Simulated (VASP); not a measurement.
# GaAs (P1) in VASP: single point with PBE

Aim: the single point of GaAs with PBE.

Program: VASP 6.6.1. These are calculated values, not measurements. Logs are shortened: lines on timing, memory, paths and dates and some standing lists are left out, and cuts for length are marked.

## 1. The cell of the first run

The typed cell holds 16 atoms: a = 8.013 Å, b = 8.013 Å, c = 8.013 Å, α = 60.00°, β = 60.00°, γ = 60.00°.

## 2. Single point, PBE

The input, INCAR:

```
ALGO = Normal ; EDIFF = 1E-6
ENCUT = 520 ; GGA = PE
ISIF = 2 ; ISMEAR = -1
LASPH = True ; LCHARG = True
LELF = True ; LREAL = Auto
LVHAR = True ; LWAVE = False
NBANDS = 86 ; NELM = 80
PREC = Accurate ; SIGMA = 0.052
```

The input, KPOINTS:

```
k-points
0
Gamma
  2 2 2
```

The input, POSCAR:

```
GaAs
1.0
    0.0000000000      5.6661663819      5.6661663819
    5.6661663819      0.0000000000      5.6661663819
    5.6661663819      5.6661663819      0.0000000000
Ga As
8 8
Direct
   -0.0069527609      0.0082199316     -0.0198141905
   -0.0118029538      0.0112591999      0.4918250387
    0.0053187637      0.4997031166      0.0062626117
    0.0122912028      0.4982176325      0.4926016661
    0.5086994990      0.0103738570     -0.0111657505
    0.5239067828     -0.0355759055      0.5163064059
    0.4970485881      0.5014159148      0.0060543580
    0.4764686241      0.5113800592      0.5114464180
    0.1252905319      0.1269618560      0.1067324818
    0.1291094279      0.1311896704      0.6124739844
    0.1276995681      0.6302250515      0.1232268792
    0.1129064092      0.6333327082      0.6335780240
    0.6267024758      0.1197657206      0.1304851376
    0.6156014958      0.1323108870      0.6218582835
    0.6222332283      0.6250252395      0.1448699076
    0.6358245165      0.5965415189      0.6328087208
```

Potentials or basis: VASP PAW PBE potentials, release 64 (Ga_d, As).

Run with:

```console
cat potpaw_PBE.64/Ga_d/POTCAR potpaw_PBE.64/As/POTCAR > POTCAR
mpirun -np 1 vasp_std > vasp.out
```

OUTCAR:

```text
EDIFF = 1E-6
   ENCUT = 520
   GGA = PE
   ISIF = 2
   ISMEAR = -1
   LASPH = True
   LREAL = Auto
   NELM = 80
   PREC = Accurate

 ion  position               nearest neighbor table
   1  0.993  0.008  0.980-  13 2.41  10 2.41   9 2.47  11 2.48
   2  0.988  0.011  0.492-  14 2.44  12 2.48  10 2.50   9 2.52
   3  0.005  0.500  0.006-  11 2.42  12 2.44   9 2.45  15 2.51
   4  0.012  0.498  0.493-  10 2.40  11 2.42  16 2.47  12 2.47
   5  0.509  0.010  0.989-  14 2.40  13 2.42   9 2.51  15 2.53
   6  0.524  0.964  0.516-  16 2.41  14 2.41  13 2.53  10 2.60
[... 8 lines left out ...]
  15  0.622  0.625  0.145-   8 2.40   3 2.51   5 2.53   7 2.54
  16  0.636  0.597  0.633-   6 2.41   8 2.41   7 2.45   4 2.47

  LATTYP: Found a face centered cubic cell.
 ALAT       =    11.3323327638

  Lattice vectors:

 A1 = (   0.0000000000,   5.6661663819,   5.6661663819)
 A2 = (   5.6661663819,   0.0000000000,   5.6661663819)
 A3 = (   5.6661663819,   5.6661663819,   0.0000000000)

Analysis of symmetry for initial positions (statically):
=====================================================================
 Subroutine PRICEL returns:
 Original cell was already a primitive cell.

 Routine SETGRP: Setting up the symmetry group for a
 face centered cubic supercell.

 Subroutine GETGRP returns: Found  1 space group operations
 (whereof  1 operations were pure point group operations)
 out of a pool of 48 trial point group operations.

The static configuration has the point symmetry C_1 .

Analysis of symmetry for dynamics (positions and initial velocities):
=====================================================================
 Subroutine PRICEL returns:
 Original cell was already a primitive cell.

 Routine SETGRP: Setting up the symmetry group for a
 face centered cubic supercell.

 Subroutine GETGRP returns: Found  1 space group operations
 (whereof  1 operations were pure point group operations)
 out of a pool of 48 trial point group operations.

The dynamic configuration has the point symmetry C_1 .

 Subroutine INISYM returns: Found  1 space group operations
 (whereof  1 operations are pure point group operations),
 and found     1 'primitive' translations

----------------------------------------------------------------------------------------

                                     Primitive cell

  volume of cell :     363.8295

  direct lattice vectors                    reciprocal lattice vectors
     0.000000000  5.666166382  5.666166382    -0.088243085  0.088243085  0.088243085
     5.666166382  0.000000000  5.666166382     0.088243085 -0.088243085  0.088243085
     5.666166382  5.666166382  0.000000000     0.088243085  0.088243085 -0.088243085

  length of vectors
     8.013169344  8.013169344  8.013169344     0.152841506  0.152841506  0.152841506

  position of ions in fractional coordinates (direct lattice)
     0.993047239  0.008219932  0.980185810
     0.988197046  0.011259200  0.491825039
     0.005318764  0.499703117  0.006262612
     0.012291203  0.498217633  0.492601666
     0.508699499  0.010373857  0.988834250
     0.523906783  0.964424095  0.516306406
[... 8 lines left out ...]
     0.622233228  0.625025239  0.144869908
     0.635824517  0.596541519  0.632808721

  ion indices of the primitive-cell ions
   primitive index   ion index
                 1           1
                 2           2
                 3           3
                 4           4
                 5           5
                 6           6
[... 8 lines left out ...]
                15          15
                16          16

----------------------------------------------------------------------------------------

 KPOINTS: k-points

Automatic generation of k-mesh.
 Grid dimensions read from file:
 generate k-points for:    2    2    2

 Generating k-lattice:

  Cartesian coordinates                     Fractional coordinates (reciprocal lattice)
    -0.044121542  0.044121542  0.044121542     0.500000000  0.000000000  0.000000000
     0.044121542 -0.044121542  0.044121542     0.000000000  0.500000000  0.000000000
     0.044121542  0.044121542 -0.044121542     0.000000000  0.000000000  0.500000000

  Length of vectors
     0.076420753  0.076420753  0.076420753

  Shift w.r.t. Gamma in fractional coordinates (k-lattice)
     0.000000000  0.000000000  0.000000000

 Subroutine IBZKPT returns following result:
 ===========================================

 Found      8 irreducible k-points:

 Following reciprocal coordinates:
            Coordinates               Weight
  0.000000  0.000000  0.000000      1.000000
  0.500000  0.000000  0.000000      1.000000
  0.000000  0.500000  0.000000      1.000000
  0.000000  0.000000  0.500000      1.000000
  0.500000  0.500000  0.500000      1.000000
  0.500000  0.500000  0.000000      1.000000
  0.000000  0.500000  0.500000      1.000000
  0.500000  0.000000  0.500000      1.000000
   k-points           NKPTS =      8   k-points in BZ     NKDIM =      8   number of bands    NBANDS=     86
   number of dos      NEDOS =    301   number of ions     NIONS =     16
   total plane-waves  NPLWV = 216000
   dimension x,y,z NGX =    60 NGY =   60 NGZ =   60
   dimension x,y,z NGXF=   120 NGYF=  120 NGZF=  120
   ions per type =               8   8
   NGX,Y,Z   is equivalent  to a cutoff of  12.45, 12.45, 12.45 a.u.
   NGXF,Y,Z  is equivalent  to a cutoff of  24.90, 24.90, 24.90 a.u.
 SYSTEM =  unknown system
   PREC   = accura    normal or accurate (medium, high low for compatibility)
   ISTART =      0    job   : 0-new  1-cont  2-samecut
   ICHARG =      2    charge: 1-file 2-atom 10-const
   ISPIN  =      1    spin polarized calculation?
   LNONCOLLINEAR =      F non collinear calculations
   LSORBIT =      F    spin-orbit coupling
   LASPH  =      T    aspherical Exc in radial PAW
   ENCUT  =  520.0 eV  38.22 Ry    6.18 a.u.  14.90 14.90 14.90*2*pi/ulx,y,z
   NELM   =     80;   NELMIN=  2; NELMDL= -5     # of ELM steps
   EDIFF  = 0.1E-05   stopping-criterion for ELM
   LREAL  =      T    real-space projection
   EDIFFG = 0.1E-04   stopping-criterion for IOM
   NSW    =      0    number of steps for IOM
   IBRION =     -1    ionic relax: 0-MD 1-quasi-New 2-CG
   NFREE  =      0    steps in history (QN), initial steepest desc. (CG)
   ISIF   =      2    stress and relaxation
   ISYM   =      2    0-nonsym 1-usesym 2-fastsym
   POTIM  = 0.5000    time-step for ionic-motion
   TEBEG  =    0.0;   TEEND  =   0.0 temperature during run
   PSTRESS=    0.0 pullay stress
   NELECT =     144.0000    total number of electrons
   NUPDOWN=      -1.0000    fix difference up-down
   EMIN   =  10.00;   EMAX   =-10.00  energy-range for DOS
   EFERMI =   0.00;   METHOD = LEGACY
   ISMEAR =    -1;   SIGMA  =   0.05  broadening in eV -4-tet -1-fermi 0-gaus
   EFERMI_NEDOS =   21; number of points for ismear=-14 and -15
   IALGO  =     38    algorithm
   IMIX   =      4    mixing-type and parameters
     AMIX     =   0.40;   BMIX     =  1.00
     AMIX_MAG =   1.60;   BMIX_MAG =  1.00
  volume/ion in A,a.u.               =      22.74       153.45
  Fermi-wavevector in a.u.,A,eV,Ry     =   1.201978  2.271408 19.657016  1.444750
  Thomas-Fermi vector in A             =   2.337772
   LORBIT       =      0    0 simple, 1 ext, 2 COOP (PROOUT), +10 PAW based schemes
   GGA     = PE    functional components
   LHFCALC =     F    Hartree Fock is set to
   AEXX    =    0.0000 exact exchange contribution
   IVDW    =     0    specifies the selected vdW correction
   LEPSILON=     F    determine dielectric tensor
   LRPA    =     F    only Hartree local field effects (RPA)
 non-spin polarized calculation
  energy-cutoff  :      520.00
  volume of cell :      363.83
 maximum number of plane-waves:      9841
 NGX is ok and might be reduce to    60
   NGX = 29   NGY = 29   NGZ = 29

 number of electron     144.0000006 magnetization

 Free energy of the ion-electron system (eV)
  ---------------------------------------------------
  ext. energy  EPLUGINS =         0.00000000
  ---------------------------------------------------
  free energy    TOTEN  =       -64.22889705 eV

  energy without entropy =      -64.22465086  energy(sigma->0) =      -64.22677396

 E-fermi :   4.1662     XC(G=0):  -9.5391

 val. band max:        3.9585477053   @ k =   0.0000   0.0000   0.0000
 cond. band min:       4.3409060585   @ k =   0.0000   0.0000   0.0000
 fundamental gap:      0.3823583532
 Fermi energy:         4.1661586988

 k-point     1 :       0.0000    0.0000    0.0000
  band No.  band energies     occupation
      1     -11.1428      2.00000
      2     -11.1245      2.00000
      3     -11.1069      2.00000
      4     -11.0970      2.00000
      5     -11.0721      2.00000
      6     -11.0456      2.00000
[... 76 lines left out ...]
     83       5.7048      0.00000
     84       7.5983      0.00000

 k-point     2 :       0.5000    0.0000    0.0000
  band No.  band energies     occupation
      1     -11.1331      2.00000
      2     -11.1182      2.00000
      3     -11.1006      2.00000
      4     -11.0969      2.00000
      5     -11.0753      2.00000
      6     -11.0539      2.00000
[... 76 lines left out ...]
     83       8.3626      0.00000
     84       8.4420      0.00000

 k-point     3 :       0.0000    0.5000    0.0000
  band No.  band energies     occupation
      1     -11.1398      2.00000
      2     -11.1201      2.00000
      3     -11.1007      2.00000
      4     -11.0931      2.00000
      5     -11.0728      2.00000
      6     -11.0415      2.00000
[... 76 lines left out ...]
     83       8.3171      0.00000
     84       8.3587      0.00000

 k-point     4 :       0.0000    0.0000    0.5000
  band No.  band energies     occupation
      1     -11.1386      2.00000
      2     -11.1201      2.00000
      3     -11.1019      2.00000
      4     -11.0946      2.00000
      5     -11.0707      2.00000
      6     -11.0441      2.00000
[... 76 lines left out ...]
     83       8.3809      0.00000
     84       8.4567      0.00000

 k-point     5 :       0.5000    0.5000    0.5000
  band No.  band energies     occupation
      1     -11.1356      2.00000
      2     -11.1170      2.00000
      3     -11.1023      2.00000
      4     -11.0942      2.00000
      5     -11.0755      2.00000
      6     -11.0548      2.00000
[... 76 lines left out ...]
     83       8.3476      0.00000
     84       8.4704      0.00000

 k-point     6 :       0.5000    0.5000    0.0000
  band No.  band energies     occupation
      1     -11.1337      2.00000
      2     -11.1170      2.00000
      3     -11.0998      2.00000
      4     -11.0935      2.00000
      5     -11.0738      2.00000
      6     -11.0538      2.00000
[... 76 lines left out ...]
     83       8.5693      0.00000
     84       8.6644      0.00000

 k-point     7 :       0.0000    0.5000    0.5000
  band No.  band energies     occupation
      1     -11.1372      2.00000
      2     -11.1176      2.00000
      3     -11.0997      2.00000
      4     -11.0917      2.00000
      5     -11.0737      2.00000
      6     -11.0406      2.00000
[... 76 lines left out ...]
     83       8.5924      0.00000
     84       8.6242      0.00000

 k-point     8 :       0.5000    0.0000    0.5000
  band No.  band energies     occupation
      1     -11.1330      2.00000
      2     -11.1164      2.00000
      3     -11.0993      2.00000
      4     -11.0965      2.00000
      5     -11.0735      2.00000
      6     -11.0524      2.00000
[... 76 lines left out ...]
     83       8.5677      0.00000
     84       8.7431      0.00000
 [bands above 84 left out]

------------------------ aborting loop because EDIFF is reached ----------------------------------------

  FORCE on cell =-STRESS in cart. coord.  units (eV):
  Direction    XX          YY          ZZ          XY          YZ          ZX
  --------------------------------------------------------------------------------------
  -------------------------------------------------------------------------------------
  Total        7.7008902      7.3105514      7.8414138      0.5240270      0.0389181     -0.5230444
  in kB       33.9120113     32.1930966     34.5308277      2.3076306      0.1713818     -2.3033037
  external PRESSURE =      33.5453119 kB  Pullay stress =       0.0000000 kB

 VOLUME and BASIS-vectors are now :
 -----------------------------------------------------------------------------
  energy-cutoff  :      520.00
  volume of cell :      363.83
      direct lattice vectors                 reciprocal lattice vectors
     0.000000000  5.666166382  5.666166382    -0.088243085  0.088243085  0.088243085
     5.666166382  0.000000000  5.666166382     0.088243085 -0.088243085  0.088243085
     5.666166382  5.666166382  0.000000000     0.088243085  0.088243085 -0.088243085

 POSITION                                       TOTAL-FORCE (eV/Angst)
 -----------------------------------------------------------------------------------
      5.60047     11.18067      5.67335         0.145661      0.412746      0.160127
      2.85056      8.38605      5.66309        -0.220445      0.062797      0.558967
      2.86689      0.06562      2.86154         0.068963     -0.211108     -0.631620
      5.61415      2.86081      2.89263         0.342946      0.088243     -0.057489
      5.66168      8.48528      2.94116         0.094390      0.213006     -0.969391
      8.39007      5.89402      8.43313         0.223397     -1.222355     -0.080126
[... 8 lines left out ...]
      4.36235      4.34653      7.06717        -0.584048     -0.772198      0.448516
      6.96570      7.18829      6.98279         0.336060      0.271245      0.211934
 -----------------------------------------------------------------------------------
    total drift:                                0.003152     -0.018022     -0.007337

  FREE ENERGIE OF THE ION-ELECTRON SYSTEM (eV)
  ---------------------------------------------------
  free  energy   TOTEN  =       -64.2288970536 eV

  energy  without entropy=      -64.2246508627  energy(sigma->0) =      -64.22677396
```

It took 4.6 min on 1 thread of Intel Xeon 6975P-C (Granite Rapids), shared host; peak memory 0.54 GiB.

What came out:

- Free energy: -64.2289 eV
- Pressure: 3.4 GPa
- Largest force: 1.245 eV/Å
- Band gap on the k mesh: 0.38 eV, direct

Forces in eV/Å, atoms in the order of the input:
```
Ga   0.146  0.413  0.160
Ga  -0.220  0.063  0.559
Ga   0.069 -0.211 -0.632
Ga   0.343  0.088 -0.057
Ga   0.094  0.213 -0.969
Ga   0.223 -1.222 -0.080
Ga   0.039  0.780  0.245
Ga  -0.515  0.193  0.025
As   0.230  0.506 -0.008
As  -0.979  0.368 -0.046
As   0.067 -0.262  0.179
As   0.233 -0.525 -0.155
As   0.550  0.005 -0.128
As  -0.033  0.092  0.248
As  -0.584 -0.772  0.449
As   0.336  0.271  0.212
```

Levels at points of the mesh, in eV from the valence-band top:
| k point | band 68 | band 69 | band 70 | band 71 | band 72 | band 73 | band 74 | band 75 | band 76 | band 77 |
| --- | --- | --- | --- | --- | --- | --- | --- | --- | --- | --- |
| (0.00, 0.00, 0.00) | -1.02 | -0.95 | -0.08 | -0.03 | 0.00 | 0.38 | 0.83 | 0.86 | 0.92 | 0.96 |
| (0.50, 0.00, 0.00) | -2.00 | -0.78 | -0.71 | -0.68 | -0.60 | 1.27 | 1.31 | 1.89 | 2.04 | 2.10 |
| (0.00, 0.50, 0.00) | -1.82 | -0.86 | -0.73 | -0.66 | -0.55 | 1.19 | 1.44 | 1.90 | 1.99 | 2.01 |
| (0.00, 0.00, 0.50) | -1.88 | -0.84 | -0.73 | -0.62 | -0.54 | 1.23 | 1.49 | 1.86 | 1.99 | 2.04 |
| (0.50, 0.50, 0.50) | -1.97 | -0.79 | -0.70 | -0.68 | -0.57 | 1.30 | 1.38 | 1.93 | 2.00 | 2.07 |
| (0.50, 0.50, 0.00) | -1.59 | -1.37 | -1.32 | -1.15 | -1.00 | 1.83 | 1.94 | 2.51 | 2.54 | 2.66 |
| (0.00, 0.50, 0.50) | -1.60 | -1.31 | -1.25 | -1.18 | -1.09 | 1.84 | 1.92 | 2.52 | 2.60 | 2.66 |
| (0.50, 0.00, 0.50) | -1.63 | -1.32 | -1.24 | -1.20 | -1.06 | 1.80 | 1.95 | 2.49 | 2.58 | 2.66 |

Caveat: the k points lie up to 0.48 Å⁻¹ apart; forces of over 1 eV/Å act on the atoms, so gaps and moduli don't describe the material at rest.
